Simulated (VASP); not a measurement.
# TlBi (Pm-3m) in VASP: single point with r2SCAN

Aim: the single point of TlBi with r2SCAN.

Program: VASP 6.6.1. These are calculated values, not measurements. Logs are shortened: lines on timing, memory, paths and dates and some standing lists are left out, and cuts for length are marked.

## Step 1: The crystal as given

It takes space group Pm-3m (No. 221, cubic). The conventional cell has a = 3.992 Å, b = 3.992 Å, c = 3.992 Å, α = 90.00°, β = 90.00°, γ = 90.00°. Around Tl (site symmetry m-3m) lie 8 Bi at 3.46 Å. Bi (site symmetry m-3m) has 8 Tl at 3.46 Å as nearest neighbours.

The cell comes from a database or a generator and needn't be the stable form of this composition.

## Step 2: Single point, r2SCAN

POSCAR reads:

```
TlBi
1.0
    3.9917090000      0.0000000000      0.0000000000
    0.0000000000      3.9917090000      0.0000000000
    0.0000000000      0.0000000000      3.9917090000
Tl Bi
1 1
Direct
    0.0000000000      0.0000000000      0.0000000000
    0.5000000000      0.5000000000      0.5000000000
```

INCAR.step1 reads:

```
  PREC = Accurate
  ENCUT = 520
  ISMEAR = 0
  SIGMA = 0.1
  LREAL = F
  LASPH = T
  NELM = 100
  NBANDS = 21
  GGA = PE
  ALGO = Normal
  EDIFF = 1E-4
  LWAVE = T
  LCHARG = F
```

INCAR.step2 reads:

```
  PREC = Accurate
  ENCUT = 520
  EDIFF = 1E-6
  ISMEAR = 0
  SIGMA = 0.1
  LREAL = F
  LASPH = T
  NELM = 100
  ALGO = Normal
  ISIF = 2
  LWAVE = F
  LCHARG = F
  METAGGA = R2SCAN
  LMIXTAU = T
  NBANDS = 21
  ISTART = 1
```

KPOINTS reads:

```
regular mesh
0
Gamma
  4 4 4
```

Potentials or basis: VASP PAW PBE potentials, release 64 (Tl_d, Bi_d).

On the command line:

```console
$ cat potpaw_PBE.64/Tl_d/POTCAR potpaw_PBE.64/Bi_d/POTCAR > POTCAR
$ cp INCAR.step1 INCAR
$ mpirun -np 1 vasp_std > vasp.out
$ cp INCAR.step2 INCAR
$ mpirun -np 1 vasp_std > vasp.out
```

OUTCAR:

```text
PREC = Accurate
   ENCUT = 520
   EDIFF = 1E-6
   ISMEAR = 0
   LREAL = F
   LASPH = T
   NELM = 100
   ISIF = 2
   METAGGA = R2SCAN
   ISTART = 1

 ion  position               nearest neighbor table
   1  0.000  0.000  0.000-   2 3.46   2 3.46   2 3.46   2 3.46   2 3.46   2 3.46   2 3.46   2 3.46

   2  0.500  0.500  0.500-   1 3.46   1 3.46   1 3.46   1 3.46   1 3.46   1 3.46   1 3.46   1 3.46

  LATTYP: Found a simple cubic cell.
 ALAT       =     3.9917090000

  Lattice vectors:

 A1 = (   3.9917090000,   0.0000000000,   0.0000000000)
 A2 = (   0.0000000000,   3.9917090000,   0.0000000000)
 A3 = (   0.0000000000,   0.0000000000,   3.9917090000)

Analysis of symmetry for initial positions (statically):
=====================================================================
 Subroutine PRICEL returns:
 Original cell was already a primitive cell.

 Routine SETGRP: Setting up the symmetry group for a
 simple cubic supercell.

 Subroutine GETGRP returns: Found 48 space group operations
 (whereof 48 operations were pure point group operations)
 out of a pool of 48 trial point group operations.

The static configuration has the point symmetry O_h .

Analysis of symmetry for dynamics (positions and initial velocities):
=====================================================================
 Subroutine PRICEL returns:
 Original cell was already a primitive cell.

 Routine SETGRP: Setting up the symmetry group for a
 simple cubic supercell.

 Subroutine GETGRP returns: Found 48 space group operations
 (whereof 48 operations were pure point group operations)
 out of a pool of 48 trial point group operations.

The dynamic configuration has the point symmetry O_h .

 Subroutine INISYM returns: Found 48 space group operations
 (whereof 48 operations are pure point group operations),
 and found     1 'primitive' translations

----------------------------------------------------------------------------------------

                                     Primitive cell

  volume of cell :      63.6029

  direct lattice vectors                    reciprocal lattice vectors
     3.991709000  0.000000000  0.000000000     0.250519264  0.000000000  0.000000000
     0.000000000  3.991709000  0.000000000     0.000000000  0.250519264  0.000000000
     0.000000000  0.000000000  3.991709000     0.000000000  0.000000000  0.250519264

[... 63 lines left out ...]
   LNONCOLLINEAR =      F non collinear calculations
   LSORBIT =      F    spin-orbit coupling
   LASPH  =      T    aspherical Exc in radial PAW
   ENCUT  =  520.0 eV  38.22 Ry    6.18 a.u.   7.42  7.42  7.42*2*pi/ulx,y,z
   NELM   =    100;   NELMIN=  2; NELMDL=  0     # of ELM steps
   EDIFF  = 0.1E-05   stopping-criterion for ELM
   LREAL  =      F    real-space projection
   EDIFFG = 0.1E-04   stopping-criterion for IOM
   NSW    =      0    number of steps for IOM
   IBRION =     -1    ionic relax: 0-MD 1-quasi-New 2-CG
   NFREE  =      0    steps in history (QN), initial steepest desc. (CG)
   ISIF   =      2    stress and relaxation
   ISYM   =      2    0-nonsym 1-usesym 2-fastsym
   POTIM  = 0.5000    time-step for ionic-motion
   TEBEG  =    0.0;   TEEND  =   0.0 temperature during run
   PSTRESS=    0.0 pullay stress
   NELECT =      28.0000    total number of electrons
   NUPDOWN=      -1.0000    fix difference up-down
   EMIN   =  10.00;   EMAX   =-10.00  energy-range for DOS
   EFERMI =   0.00;   METHOD = LEGACY
   ISMEAR =     0;   SIGMA  =   0.10  broadening in eV -4-tet -1-fermi 0-gaus
   EFERMI_NEDOS =   21; number of points for ismear=-14 and -15
   IALGO  =     38    algorithm
   IMIX   =      4    mixing-type and parameters
     AMIX     =   0.40;   BMIX     =  1.00
     AMIX_MAG =   1.60;   BMIX_MAG =  1.00
  volume/ion in A,a.u.               =      31.80       214.61
  Fermi-wavevector in a.u.,A,eV,Ry     =   1.245380  2.353427 21.102254  1.550972
  Thomas-Fermi vector in A             =   2.379605
   LORBIT       =      0    0 simple, 1 ext, 2 COOP (PROOUT), +10 PAW based schemes
   METAGGA = R2SCAN    functional components
   LHFCALC =     F    Hartree Fock is set to
   AEXX    =    0.0000 exact exchange contribution
   IVDW    =     0    specifies the selected vdW correction
   LEPSILON=     F    determine dielectric tensor
   LRPA    =     F    only Hartree local field effects (RPA)
 non-spin polarized calculation
 Gauss-broadening in eV      SIGMA  =   0.10
  energy-cutoff  :      520.00
  volume of cell :       63.60
 maximum number of plane-waves:      1747
 NGX is ok and might be reduce to    30
   NGX = 15   NGY = 15   NGZ = 15

 number of electron      28.0000023 magnetization

 Free energy of the ion-electron system (eV)
  ---------------------------------------------------
  ext. energy  EPLUGINS =         0.00000000
  ---------------------------------------------------
  free energy    TOTEN  =      -111.48647334 eV

  energy without entropy =     -111.47460732  energy(sigma->0) =     -111.48054033

 E-fermi :   6.6027     XC(G=0): -10.6060

 val. band max:        6.1487194377   @ k =   0.5000   0.5000   0.2500
 cond. band min:       6.6482211191   @ k =   0.2500   0.0000   0.0000
 fundamental gap:      0.4995016814
 Fermi energy:         6.6027377087

 k-point     1 :       0.0000    0.0000    0.0000
  band No.  band energies     occupation
      1     -17.0250      2.00000
      2     -17.0250      2.00000
      3     -16.9961      2.00000
      4     -16.9961      2.00000
      5     -16.9961      2.00000
      6      -6.0982      2.00000
[... 229 lines left out ...]
     20      22.7701      0.00000
     21      22.7701      0.00000

------------------------ aborting loop because EDIFF is reached ----------------------------------------

  FORCE on cell =-STRESS in cart. coord.  units (eV):
  Direction    XX          YY          ZZ          XY          YZ          ZX
  --------------------------------------------------------------------------------------
  -------------------------------------------------------------------------------------
  Total       -0.4931445     -0.4931445     -0.4931445      0.0000000      0.0000000      0.0000000
  in kB      -12.4224762    -12.4224762    -12.4224762      0.0000000      0.0000000      0.0000000
  external PRESSURE =     -12.4224762 kB  Pullay stress =       0.0000000 kB

 VOLUME and BASIS-vectors are now :
 -----------------------------------------------------------------------------
  energy-cutoff  :      520.00
  volume of cell :       63.60
      direct lattice vectors                 reciprocal lattice vectors
     3.991709000  0.000000000  0.000000000     0.250519264  0.000000000  0.000000000
     0.000000000  3.991709000  0.000000000     0.000000000  0.250519264  0.000000000
     0.000000000  0.000000000  3.991709000     0.000000000  0.000000000  0.250519264

 POSITION                                       TOTAL-FORCE (eV/Angst)
 -----------------------------------------------------------------------------------
      0.00000      0.00000      0.00000         0.000000      0.000000      0.000000
      1.99585      1.99585      1.99585         0.000000      0.000000      0.000000
 -----------------------------------------------------------------------------------
    total drift:                                0.000000      0.000000      0.000000

  FREE ENERGIE OF THE ION-ELECTRON SYSTEM (eV)
  ---------------------------------------------------
  free  energy   TOTEN  =      -111.4864733377 eV

  energy  without entropy=     -111.4746073185  energy(sigma->0) =     -111.48054033
```

OUTCAR.step1:

```text
PREC = Accurate
   ENCUT = 520
   ISMEAR = 0
   LREAL = F
   LASPH = T
[... 446 lines left out ...]
 -----------------------------------------------------------------------------------
      0.00000      0.00000      0.00000         0.000000      0.000000      0.000000
      1.99585      1.99585      1.99585         0.000000      0.000000      0.000000
 -----------------------------------------------------------------------------------
    total drift:                                0.000000      0.000000      0.000000

  FREE ENERGIE OF THE ION-ELECTRON SYSTEM (eV)
  ---------------------------------------------------
  free  energy   TOTEN  =        -6.0044096669 eV

  energy  without entropy=       -5.9969139812  energy(sigma->0) =       -6.00066182
```

Wall time 20 s (1 thread of Intel Xeon 6975P-C (Granite Rapids), shared host); peak memory 0.17 GiB.

What came out:

- Free energy: -111.4865 eV
- Pressure: -1.2 GPa
- Band gap on the k mesh: none (metal or under the smearing width)

Levels at points of the mesh, in eV from the Fermi level:
```tsv
k point	band 10	band 11	band 12	band 13	band 14	band 15	band 16	band 17	band 18	band 19
(0.00, 0.00, 0.00)	-12.03	-12.03	-4.95	-0.65	-0.65	-0.65	5.05	5.05	7.78	7.78
(0.50, 0.00, 0.00)	-12.03	-11.56	-7.75	0.97	1.23	1.23	1.47	3.90	3.90	6.18
(0.50, 0.50, 0.00)	-11.94	-10.29	-5.83	-4.07	-4.07	1.68	5.20	5.46	5.46	7.19
(0.50, 0.50, 0.50)	-11.94	-10.25	-4.84	-1.83	-1.83	-1.83	0.06	0.06	0.06	16.17
```

Caveat: the k mesh is coarse (spacing up to 0.39 Å⁻¹), so the values aren't converged; the PAW data sets were made with another functional, which shifts forces and pressure a little; spin-orbit coupling is left out, which moves the levels of the heavy elements.
